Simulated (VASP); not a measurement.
# LiSi16C16 (a cell with a defect) in VASP: a series of runs, part 2 of 2

VASP 6.6.1. Earlier steps stand in the parts before.

### 3 Single point, PBE

Input file INCAR:

```
  PREC = Accurate
  ENCUT = 520
  EDIFF = 1E-6
  ISMEAR = 0
  SIGMA = 0.02
  LREAL = Auto
  LASPH = True
  NELM = 100
  ALGO = Normal
  ISIF = 2
  LWAVE = False
  LCHARG = False
  GGA = PE
  NELECT = 130.0
  NBANDS = 88
```

Input file KPOINTS:

```
Automatic mesh
0
Gamma
  2 2 2
  0.5 0.5 0.5
```

Input file POSCAR:

```
LiSi16C16
1.0
   -4.3797259407     -4.3797259407      4.3797259407
    4.3797259407     -4.3797259407     -4.3797259407
    4.3797259407      4.3797259407      4.3797259407
Si C Li
16 16 1
Direct
    0.2517456606      0.7525138661      0.2525131743
    0.0033014623      0.7524820148      0.5053212301
    0.4871945252      0.4819628051      0.2526805364
    0.2477668728      0.5005493562      0.5002477392
    0.0000114162      0.5048287336      0.7528764458
    0.7512841088      0.7525059889      0.7534321884
    0.4871945252      0.7526812281     -0.0180376583
    0.0033013481      0.0053216800      0.2524812089
    0.7512841088      0.2534328666      0.2525052971
    0.4996819503      0.2520799280      0.5044621581
    0.2505341692      0.2517985177      0.7517978395
    0.0000113021      0.2528771240      0.0048281560
    0.7504138488      0.4997566125     -0.0002440792
    0.7579120349      0.0231424298      0.5231417516
    0.4996820645      0.0044628363      0.7520793640
    0.2477667586      0.0002483032      0.0005486645
    0.2481242011      0.5005624849      0.2525024431
   -0.0000255724      0.5020836988      0.5026978925
    0.4989841898      0.2439468849      0.2525200241
    0.2503459154      0.2530539616      0.5029238199
    0.0075459059      0.2611159957      0.7611153175
    0.7497672330      0.5023480989      0.7519354052
    0.4965765049      0.4996971339     -0.0003035578
    0.9991945978      0.7525267664      0.2525261888
    0.7493560201      0.0053162002      0.2524629429
    0.5001672547      0.0044453695      0.5044448054
    0.2503458013      0.0029243839      0.7530532834
   -0.0000254582      0.0026985707      0.0020831212
    0.7497671189      0.2519359693      0.0023474072
    0.7493560201      0.7524635205      0.5053156362
    0.4989841898      0.7525207158      0.7439464350
    0.2481240869      0.7525030207      0.0005617931
   -0.3189935898     -0.2474316920      0.2525677440
```

Potentials or basis: VASP PAW PBE potentials, release 64 (Si, C, Li_sv).

Started as:

```bash
> cat potpaw_PBE.64/Si/POTCAR potpaw_PBE.64/C/POTCAR potpaw_PBE.64/Li_sv/POTCAR > POTCAR
> mpirun -np 1 vasp_std > vasp.out
```

OUTCAR:

```text
PREC = Accurate
   ENCUT = 520
   EDIFF = 1E-6
   ISMEAR = 0
   LREAL = Auto
   LASPH = True
   NELM = 100
   ISIF = 2
   GGA = PE
   NELECT = 130.0

 ion  position               nearest neighbor table
   1  0.252  0.753  0.253-  32 1.90  17 1.90  26 1.90  24 1.92  10 3.09  15 3.09   5 3.09  12 3.09
                            16 3.10   4 3.10   8 3.10   2 3.10  13 3.11   7 3.14   3 3.14  14 3.14
   2  0.003  0.752  0.505-  27 1.88  18 1.88  24 1.91  30 1.93  33 2.56   5 3.07  16 3.07  15 3.07
                             4 3.07   9 3.09  11 3.09   6 3.10   1 3.10  13 3.13   8 3.13
   3  0.487  0.482  0.253-  19 1.84  17 1.86  30 1.99  23 1.99  33 2.09  10 2.98  16 2.99   4 3.02
                            12 3.02   9 3.06   6 3.11  11 3.11   1 3.14
   4  0.248  0.501  0.500-  17 1.88  31 1.89  18 1.89  20 1.89   7 2.99   3 3.02   8 3.07  12 3.07
                             2 3.07   9 3.08   1 3.10  11 3.10  10 3.10   5 3.10   6 3.12  15 3.12
   5  0.000  0.505  0.753-  32 1.88  21 1.89  22 1.89  18 1.89  14 2.98   7 3.02   2 3.07  16 3.07
                             6 3.07  13 3.08   1 3.09  10 3.10   9 3.10   4 3.10  11 3.12  12 3.12
   6  0.751  0.753  0.753-  30 1.88  22 1.89  28 1.89  31 1.89   7 3.06   5 3.07  16 3.08   8 3.09
                            13 3.09   2 3.10  12 3.10  10 3.10   3 3.11  14 3.11   4 3.12  15 3.12
   7  0.487  0.753  0.982-  31 1.84  32 1.86  25 1.99  23 1.99  33 2.09  15 2.98   4 2.99  16 3.02
                             5 3.02   6 3.06   9 3.11  11 3.11   1 3.14
   8  0.003  0.005  0.252-  20 1.88  28 1.88  24 1.91  25 1.93  33 2.56  12 3.07   4 3.07  10 3.07
                            16 3.07   6 3.09  11 3.09   9 3.10   1 3.10  13 3.13   2 3.13
   9  0.751  0.253  0.253-  25 1.88  29 1.89  18 1.89  19 1.89   3 3.06  12 3.07   4 3.08   2 3.09
[... 19 lines left out ...]
  21  0.008  0.261  0.761-  14 1.84   5 1.89  12 1.89  11 1.89
  22  0.750  0.502  0.752-  13 1.88   5 1.89   6 1.89  10 1.89
  23  0.497  0.500  1.000-  33 1.81  11 1.88  13 1.93   7 1.99   3 1.99
  24  0.999  0.753  0.253-  13 1.91   8 1.91   2 1.91   1 1.92
  25  0.749  0.005  0.252-  33 1.81   9 1.88   8 1.93   7 1.99  14 1.99
  26  0.500  0.004  0.504-  14 1.87  15 1.88  10 1.88   1 1.90
  27  0.250  0.003  0.753-   2 1.88  15 1.89  11 1.89  16 1.89
  28  1.000  0.003  0.002-   8 1.88  16 1.89   6 1.89  12 1.89
  29  0.750  0.252  0.002-  13 1.88  12 1.89   9 1.89  15 1.89
  30  0.749  0.752  0.505-  33 1.81   6 1.88   2 1.93   3 1.99  14 1.99
  31  0.499  0.753  0.744-   7 1.84   4 1.89  15 1.89   6 1.89
  32  0.248  0.753  0.001-   7 1.86   5 1.88  16 1.88   1 1.90
  33  0.681  0.753  0.253-  30 1.81  25 1.81  23 1.81  14 2.09   7 2.09   3 2.09  13 2.55   2 2.56
                             8 2.56

  LATTYP: Found a body centered cubic cell.
 ALAT       =     8.7594518814

  Lattice vectors:

 A1 = (  -4.3797259407,  -4.3797259407,   4.3797259407)
 A2 = (   4.3797259407,  -4.3797259407,  -4.3797259407)
 A3 = (   4.3797259407,   4.3797259407,   4.3797259407)

Analysis of symmetry for initial positions (statically):
=====================================================================
 Subroutine PRICEL returns:
 Original cell was already a primitive cell.

 Routine SETGRP: Setting up the symmetry group for a
 body centered cubic supercell.

 Subroutine GETGRP returns: Found  2 space group operations
 (whereof  1 operations were pure point group operations)
 out of a pool of 48 trial point group operations.

The static configuration has the point symmetry C_1 .
 The point group associated with its full space group is C_1h.

Analysis of symmetry for dynamics (positions and initial velocities):
=====================================================================
 Subroutine PRICEL returns:
 Original cell was already a primitive cell.

[... 130 lines left out ...]
   k-points           NKPTS =      3   k-points in BZ     NKDIM =      3   number of bands    NBANDS=     88
   number of dos      NEDOS =    301   number of ions     NIONS =     33
   total plane-waves  NPLWV = 175616
   dimension x,y,z NGX =    56 NGY =   56 NGZ =   56
   dimension x,y,z NGXF=   112 NGYF=  112 NGZF=  112
   ions per type =              16  16   1
   NGX,Y,Z   is equivalent  to a cutoff of  12.27, 12.27, 12.27 a.u.
   NGXF,Y,Z  is equivalent  to a cutoff of  24.54, 24.54, 24.54 a.u.
 SYSTEM =  unknown system
   PREC   = accura    normal or accurate (medium, high low for compatibility)
   ISTART =      0    job   : 0-new  1-cont  2-samecut
   ICHARG =      2    charge: 1-file 2-atom 10-const
   ISPIN  =      1    spin polarized calculation?
   LNONCOLLINEAR =      F non collinear calculations
   LSORBIT =      F    spin-orbit coupling
   LASPH  =      T    aspherical Exc in radial PAW
   ENCUT  =  520.0 eV  38.22 Ry    6.18 a.u.  14.10 14.10 14.10*2*pi/ulx,y,z
   NELM   =    100;   NELMIN=  2; NELMDL= -5     # of ELM steps
   EDIFF  = 0.1E-05   stopping-criterion for ELM
   LREAL  =      T    real-space projection
   EDIFFG = 0.1E-04   stopping-criterion for IOM
   NSW    =      0    number of steps for IOM
[... 5 lines left out ...]
   TEBEG  =    0.0;   TEEND  =   0.0 temperature during run
   PSTRESS=    0.0 pullay stress
   NELECT =     130.0000    total number of electrons
   NUPDOWN=      -1.0000    fix difference up-down
   EMIN   =  10.00;   EMAX   =-10.00  energy-range for DOS
   EFERMI =   0.00;   METHOD = LEGACY
   ISMEAR =     0;   SIGMA  =   0.02  broadening in eV -4-tet -1-fermi 0-gaus
   EFERMI_NEDOS =   21; number of points for ismear=-14 and -15
   IALGO  =     38    algorithm
   IMIX   =      4    mixing-type and parameters
     AMIX     =   0.40;   BMIX     =  1.00
     AMIX_MAG =   1.60;   BMIX_MAG =  1.00
  volume/ion in A,a.u.               =      10.18        68.72
  Fermi-wavevector in a.u.,A,eV,Ry     =   1.192859  2.254176 19.359893  1.422912
  Thomas-Fermi vector in A             =   2.328887
   LORBIT       =      0    0 simple, 1 ext, 2 COOP (PROOUT), +10 PAW based schemes
   GGA     = PE    functional components
   LHFCALC =     F    Hartree Fock is set to
   AEXX    =    0.0000 exact exchange contribution
   IVDW    =     0    specifies the selected vdW correction
   LEPSILON=     F    determine dielectric tensor
   LRPA    =     F    only Hartree local field effects (RPA)
 non-spin polarized calculation
 Gauss-broadening in eV      SIGMA  =   0.02
  energy-cutoff  :      520.00
  volume of cell :      336.05
 maximum number of plane-waves:      9092
   NGX = 29   NGY = 29   NGZ = 29

 number of electron     129.9999996 magnetization

 Free energy of the ion-electron system (eV)
  ---------------------------------------------------
  ext. energy  EPLUGINS =         0.00000000
  ---------------------------------------------------
  free energy    TOTEN  =      -250.00591725 eV

  energy without entropy =     -250.00591725  energy(sigma->0) =     -250.00591725

 E-fermi :   7.7280     XC(G=0): -11.3260

 val. band max:        7.4771856715   @ k =   0.2500   0.2500   0.2500
 cond. band min:      10.0987309384   @ k =   0.2500  -0.2500   0.2500
 fundamental gap:      2.6215452670
 Fermi energy:         7.7279739213

 k-point     1 :       0.2500    0.2500    0.2500
  band No.  band energies     occupation
      1     -36.7615      2.00000
      2      -6.0800      2.00000
      3      -6.0795      2.00000
      4      -6.0537      2.00000
      5      -5.8755      2.00000
      6      -3.4500      2.00000
[... 229 lines left out ...]
     76      13.3223      0.00000
     77      13.4273      0.00000
 [bands above 77 left out]

------------------------ aborting loop because EDIFF is reached ----------------------------------------

  FORCE on cell =-STRESS in cart. coord.  units (eV):
  Direction    XX          YY          ZZ          XY          YZ          ZX
  --------------------------------------------------------------------------------------
  -------------------------------------------------------------------------------------
  Total       -2.8898754     -2.9300545     -2.9300545     -1.7811615      1.7578098      1.7811614
  in kB      -13.7780865    -13.9696487    -13.9696487     -8.4920603      8.3807266      8.4920600
  external PRESSURE =     -13.9057946 kB  Pullay stress =       0.0000000 kB

 VOLUME and BASIS-vectors are now :
 -----------------------------------------------------------------------------
  energy-cutoff  :      520.00
  volume of cell :      336.05
      direct lattice vectors                 reciprocal lattice vectors
    -4.379725941 -4.379725941  4.379725941     0.000000000 -0.114162394  0.114162394
     4.379725941 -4.379725941 -4.379725941     0.114162394 -0.114162394  0.000000000
     4.379725941  4.379725941  4.379725941     0.114162394  0.000000000  0.114162394

 POSITION                                       TOTAL-FORCE (eV/Angst)
 -----------------------------------------------------------------------------------
      3.29917     -3.29244     -1.08729         0.001245      0.004516     -0.004516
      5.49437     -1.09696     -1.06804         0.047330      0.040312      0.057364
      1.08376     -3.13797      1.12959         0.195075     -0.027688     -0.215997
      3.29807     -1.08647      1.08383         0.048461      0.014261     -0.010981
      5.50835      1.08633      1.08643         0.008106      0.048527     -0.016782
      3.30518     -3.28636      3.29448         0.060317      0.059967     -0.022446
[... 25 lines left out ...]
      2.21150     -4.38001     -2.20658         0.076281      0.073350     -0.090937
      1.41960     -5.17249      0.79276        -1.478773     -1.481147      1.481147
 -----------------------------------------------------------------------------------
    total drift:                               -0.157120     -0.030529      0.032801

  FREE ENERGIE OF THE ION-ELECTRON SYSTEM (eV)
  ---------------------------------------------------
  free  energy   TOTEN  =      -250.0059172489 eV

  energy  without entropy=     -250.0059172489  energy(sigma->0) =     -250.00591725
```

Wall time 4 min (1 thread of Intel Xeon Platinum 8375C at 2.90GHz (Ice Lake), shared host); peak memory 0.42 GiB.

Results:

```
Free energy   : -250.0059 eV
Largest force : 2.564 eV/Å
```

Forces on the atoms (eV/Å):
```
Si   0.001  0.005 -0.005
Si   0.047  0.040  0.057
Si   0.195 -0.028 -0.216
Si   0.048  0.014 -0.011
Si   0.008  0.049 -0.017
Si   0.060  0.060 -0.022
Si   0.195  0.216  0.028
Si   0.047 -0.057 -0.040
Si   0.060  0.022 -0.060
Si   0.022  0.005 -0.054
Si   0.002  0.077 -0.077
Si   0.008  0.017 -0.049
Si  -0.075  0.033 -0.033
Si  -0.006  0.212 -0.212
Si   0.022  0.054 -0.005
Si   0.048  0.011 -0.014
C    0.076  0.091 -0.073
C    0.017  0.031 -0.020
C    0.107 -0.042 -0.099
C    0.031  0.014 -0.016
C   -0.035  0.092 -0.092
C    0.013  0.026 -0.030
C    0.010  0.077 -0.077
C    0.076  0.081 -0.081
C    0.088 -0.011 -0.078
C    0.079  0.076 -0.076
C    0.031  0.016 -0.014
C    0.017  0.020 -0.031
C    0.013  0.030 -0.026
C    0.088  0.078  0.011
C    0.107  0.099  0.042
C    0.076  0.073 -0.091
Li  -1.479 -1.481  1.481
```

Levels at points of the mesh, in eV from the Fermi level:
```
           k point  band 63  band 64  band 65  band 66  band 67  band 68
(0.25, 0.25, 0.25)    -0.26    -0.25    -0.25     3.74     3.83     3.83
```

Caveat: the cell carries a net charge on a neutralising background, which shifts energy and pressure; the cell is charged against a uniform background, so pressure and absolute levels hang on convention; the cutoff is under 1.25 times the usual one of these potentials, so pressure, stress and relaxed cells hold a basis-set (Pulay) error.

### 4 Single point, PBE

Input file INCAR:

```
SYSTEM = LiSi16C16
PREC = Accurate ; ENCUT = 520
EDIFF = 1E-6 ; ISMEAR = 0
SIGMA = 0.02 ; LREAL = Auto
LASPH = .TRUE. ; NELM = 100
ALGO = Normal ; ISIF = 2
LWAVE = .FALSE. ; LCHARG = .TRUE.
GGA = PE ; LELF = .TRUE.
LVHAR = .TRUE. ; NELECT = 130.0
NBANDS = 88
```

KPOINTS is that of step 3.

Input file POSCAR:

```
LiSi16C16
1.0
   -4.3797259407     -4.3797259407      4.3797259407
    4.3797259407     -4.3797259407     -4.3797259407
    4.3797259407      4.3797259407      4.3797259407
Si C Li
16 16 1
Direct
    0.2495632181      0.7512299958      0.2512294182
    0.0001702161      0.7512236027      0.5013290854
    0.4888859552      0.4742043288      0.2513263421
    0.2459334247      0.4984637234      0.4977063701
   -0.0005374766      0.5048915229      0.7520608697
    0.7508758640      0.7512617329      0.7508243768
    0.4888859552      0.7513271480     -0.0257960205
    0.0001703303      0.0013297636      0.2512230251
    0.7508759782      0.2508250550      0.2512611554
    0.4986845135      0.2503265078      0.5039956906
    0.2514674468      0.2518466943      0.7518461302
   -0.0005373624      0.2520615479      0.0048909453
    0.7500122255      0.5012280516      0.0012273599
    0.7662706629      0.0284466429      0.5284458506
    0.4986845135      0.0039963688      0.7503258296
    0.2459334247     -0.0022929517     -0.0015369683
    0.2499115275      0.4995335392      0.2512684617
   -0.0012949440      0.5010179928      0.5011165150
    0.4979271602      0.2389670071      0.2512325006
    0.2489169447      0.2512836453      0.5014851454
    0.0103042977      0.2636682102      0.7636675320
    0.7487871489      0.5013666448      0.7511892398
    0.4981834548      0.4999348200     -0.0000658717
    1.0004608871      0.7512675552      0.2512669776
    0.7496108306      0.0026857845      0.2511837533
    0.5017381292      0.0028482376      0.5028476735
    0.2489169447      0.0014858236      0.7512829671
   -0.0012949440      0.0011171932      0.0010173011
    0.7487872630      0.2511899180      0.0013660672
    0.7496109447      0.7511843308      0.5026853346
    0.4979271602      0.7512331923      0.7389665572
    0.2499114134      0.7512690393     -0.0004671525
   -0.4003957151     -0.2487342849      0.2512653794
```

Started as:

```bash
> cat potpaw_PBE.64/Si/POTCAR potpaw_PBE.64/C/POTCAR potpaw_PBE.64/Li_sv/POTCAR > POTCAR
> mpirun -np 1 vasp_std > vasp.out
```

Run time: 4.2 min. Hardware: 1 thread of Intel Xeon Platinum 8375C at 2.90GHz (Ice Lake), shared host; peak memory 0.41 GiB.

Results (log left out):

| Property | Result |
| --- | --- |
| Free energy | -249.0347 eV |
| Largest force | 0.066 eV/Å |

Forces in eV/Å, atoms in the order of the input:
```
Si  -0.019 -0.015  0.015
Si   0.008  0.003  0.007
Si  -0.001  0.061  0.001
Si  -0.006 -0.009  0.000
Si  -0.002  0.000  0.013
Si  -0.011 -0.005 -0.003
Si  -0.001 -0.001 -0.061
Si   0.008 -0.007 -0.003
Si  -0.011  0.003  0.005
Si  -0.004 -0.004  0.000
Si  -0.004  0.003 -0.003
Si  -0.002 -0.013  0.000
Si  -0.020  0.000  0.000
Si   0.053  0.019 -0.019
Si  -0.004  0.000  0.004
Si  -0.006  0.000  0.009
C    0.015  0.027  0.004
C   -0.012  0.004 -0.003
C    0.010 -0.013 -0.004
C    0.003 -0.001  0.012
C   -0.021 -0.003  0.003
C    0.002 -0.013 -0.005
C   -0.030 -0.019  0.019
C    0.023  0.007 -0.007
C   -0.028 -0.027  0.037
C    0.023  0.010 -0.010
C    0.003 -0.012  0.001
C   -0.012  0.003 -0.004
C    0.002  0.005  0.013
C   -0.028 -0.037  0.027
C    0.010  0.004  0.013
C    0.015 -0.004 -0.027
Li   0.046  0.033 -0.033
```

Levels at points of the mesh, in eV from the Fermi level:
| k point | band 61 | band 62 | band 63 | band 64 | band 65 | band 66 | band 67 | band 68 | band 69 | band 70 |
| --- | --- | --- | --- | --- | --- | --- | --- | --- | --- | --- |
| (0.25, 0.25, 0.25) | -0.19 | -0.17 | -0.17 | -0.17 | -0.16 | 3.82 | 3.85 | 3.85 | 3.92 | 3.92 |

Caveat: the cell carries a net charge on a neutralising background, which shifts energy and pressure; the cell is charged against a uniform background, so pressure and absolute levels hang on convention; the cutoff is under 1.25 times the usual one of these potentials, so pressure, stress and relaxed cells hold a basis-set (Pulay) error.
